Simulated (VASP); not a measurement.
A run of VASP 6.6.1 is set up as follows.

The input INCAR:

```
SYSTEM = BePd
ALGO     = Fast           ! electronic algorithm
EDIFF    = 1E-7           ! SCF threshold, eV
EDIFFG   = -0.04          ! ionic threshold
ENCUT    = 600            ! plane-wave cutoff, eV
GGA      = PE             ! functional
IBRION   = 2              ! ionic algorithm
ISIF     = 3              ! what is computed and relaxed
ISMEAR   = 0              ! smearing method
LASPH    = .True.         ! aspherical terms in the spheres
LCHARG   = .False.        ! write CHGCAR
LREAL    = .False.        ! projectors in reciprocal space
LWAVE    = .False.        ! write WAVECAR
NELM     = 100            ! most SCF steps
NSW      = 60             ! ionic steps
PREC     = Accurate       ! precision mode
SIGMA    = 0.1            ! smearing width, eV
```

The input KPOINTS:

```
k-points
0
Gamma
  6 6 6
  0 0 0
```

The input POSCAR:

```
BePd
1.0
    2.8116370000      0.0000000000      0.0000000000
    0.0000000000      2.8116370000      0.0000000000
    0.0000000000      0.0000000000      2.8116370000
Be Pd
1 1
Direct
    0.0000000000      0.0000000000      0.0000000000
    0.5000000000      0.5000000000      0.5000000000
```

Potentials or basis: VASP PAW PBE potentials, release 64 (Be, Pd).

Command:

```console
$ cat potpaw_PBE.64/Be/POTCAR potpaw_PBE.64/Pd/POTCAR > POTCAR
$ mpirun -np 1 vasp_std > vasp.out
```

Estimate the relaxed cell.

a = 2.830 Å, b = 2.830 Å, c = 2.830 Å, α = 90.00°, β = 90.00°, γ = 90.00°.

Estimate the space group after relaxing (to 0.05 Å).

Pm-3m (No. 221).

Step by step:
```csv
step,energy change (eV),largest force (eV/Å),pressure (GPa),volume (Å³)
1,0.0000,0.0000,3.50,22.23
2,-0.0019,0.0000,-2.55,23.02
3,-0.0047,0.0000,-0.01,22.67
```

Caveat: the k mesh is coarse (spacing up to 0.37 Å⁻¹), so the values aren't converged.

Time and hardware: the PBE cell relaxation behind this (2 atoms in its input) took 7.2 s on one MPI rank of Intel Xeon 6975P-C (Granite Rapids). The host was shared with other jobs, which can slow a run.
